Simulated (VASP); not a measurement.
# CdTe: excitons by G0W0 and the Bethe-Salpeter equation against spin-orbit coupling

CdTe, F-43m (no. 216), 2 atoms in the cell.

| Spin-orbit coupling | First bright excitation (eV) | First excitation (eV) | Binding of the first excitation (eV) | Quasiparticle gap on the mesh (eV) | Kohn-Sham gap on the mesh (eV) | Time (s) |
|---|---|---|---|---|---|---|
| no | 1.55 | 1.55 | 0.082 | 1.63 | 0.82 | 8.7 |
| yes | 1.27 | 1.25 | 0.079 | 1.33 | 0.55 | 35 |

Limits: in 1 of the 2 rows: spin-orbit coupling is left out; with these heavy atoms it splits the band edges and lowers gap and onset; Bands, mesh and cutoff of the G0W0 step are small, so absolute energies aren't converged; The k mesh sets how far the pair can spread, so a weakly bound exciton's binding is too large on it; The 3×3×3 mesh is coarse for a spectrum: peaks stand apart that a denser mesh merges, and ε at zero frequency can be far too high in small-gap crystals.

## Input of the first row

INCAR.step1:
```
SYSTEM = CdTe
PREC = Accurate ; ENCUT = 200
ISMEAR = 0 ; SIGMA = 0.02
EDIFF = 1E-8 ; LASPH = .True.
KPAR = 4 ; LWAVE = .True.
LCHARG = .False.
```

INCAR.step2, as INCAR.step1 but for:
```
- EDIFF = 1E-8
+ EDIFF = 1E-7
+ ALGO = Exact
+ NELM = 1
+ LOPTICS = .True.
+ ISTART = 1
+ NBANDS = 41
+ NEDOS = 2000
```

INCAR.step3:
```
SYSTEM = CdTe
PREC = Accurate ; ENCUT = 200
ISMEAR = 0 ; SIGMA = 0.02
LASPH = .True. ; KPAR = 4
LWAVE = .True. ; LCHARG = .False.
ALGO = EVGW0 ; NELMGW = 1
ISTART = 1 ; NBANDS = 41
ENCUTGW = 100 ; NOMEGA = 48
NBANDSGW = 25 ; PRECFOCK = Fast
```

INCAR.step4:
```
SYSTEM = CdTe
PREC = Accurate ; ENCUT = 200
ISMEAR = 0 ; SIGMA = 0.02
LASPH = .True. ; KPAR = 4
LWAVE = .False. ; LCHARG = .False.
ALGO = BSE ; NBANDS = 41
NBANDSO = 4 ; NBANDSV = 4
IBSE = 2 ; NBSEEIG = 4
ENCUTGW = 100 ; PRECFOCK = Fast
ANTIRES = 0 ; OMEGAMAX = 25
CSHIFT = 0.15 ; NOMEGA = 1000
ISTART = 1
```

KPOINTS:
```
k-points
0
Gamma
  3 3 3
```

POSCAR:
```
CdTe
1.0
    0.0000000000      3.2050000000      3.2050000000
    3.2050000000      0.0000000000      3.2050000000
    3.2050000000      3.2050000000      0.0000000000
Te Cd
1 1
Direct
    0.7500000000      0.7500000000      0.7500000000
    0.0000000000      0.0000000000      0.0000000000
```

Commands:
```
cat potpaw_PBE.64/Te_GW/POTCAR potpaw_PBE.64/Cd_GW/POTCAR > POTCAR
cp INCAR.step1 INCAR
mpirun -np 4 vasp_std > vasp.out
cp INCAR.step2 INCAR
mpirun -np 4 vasp_std > vasp.out
cp INCAR.step3 INCAR
mpirun -np 4 vasp_std > vasp.out
cp INCAR.step4 INCAR
mpirun -np 4 vasp_std > vasp.out
```

INCAR.step4 of the last row against that of the first:
```
- NBANDS = 41
- NBANDSO = 4
- NBANDSV = 4
+ NBANDS = 82
+ NBANDSO = 8
+ NBANDSV = 8
+ LSORBIT = .True.
+ MAGMOM = 6*0
+ GGA_COMPAT = .False.
```

VASP 6.6.1 took 8.7 s on 4 cores (AMD EPYC 9R45 (Zen 5)), a shared host.
